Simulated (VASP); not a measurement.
**MoPd: equation of state with PBEsol**

Crystal: MoPd.

```
Pd Mo
1.0
     1.36647    0.78893    4.57610
    -1.36647    0.78893    4.57610
     0.00000   -1.57786    4.57610
Pd Mo
1 1
Cartesian
  0.0000 0.0000 6.8642
  -1.3665 -0.7889 9.1522
```

The cell comes from a database or a generator and needn't be the stable form of this composition.

- Program: VASP 6.6.1
- Task: equation of state
- Functional: PBEsol
- Potentials or basis: VASP PAW PBE potentials, release 64 (Pd, Mo_sv)
- Cutoff: 520 eV
- k mesh: 10 × 10 × 10
- Occupations: fermi-dirac, width 0.05 eV
- Spin: no spin polarisation

```yaml
Equilibrium_volume: 14.80 Å³/atom
Bulk_modulus_at_fixed_shape_and_positions: 249 GPa
Pressure_derivative_of_the_bulk_modulus: "4.8 (rough: it moves with the points fitted)"
```

Energy against volume, from the lowest point:
```tsv
volume (Å³/atom)	energy (meV/atom)
14.208	20.25
14.504	4.94
14.800	0.00
15.096	4.28
15.392	16.79
```

All runs of the series together: 2.7 min on 1 thread of Intel(R) Xeon(R) 6975P-C (Granite Rapids) (shared host).

Caveat: the cell was scaled at fixed shape and fractional positions, which overstates the stiffness of a crystal with free parameters, most of all of layers and chains; the PAW data sets were made with another functional, which shifts forces and pressure a little.
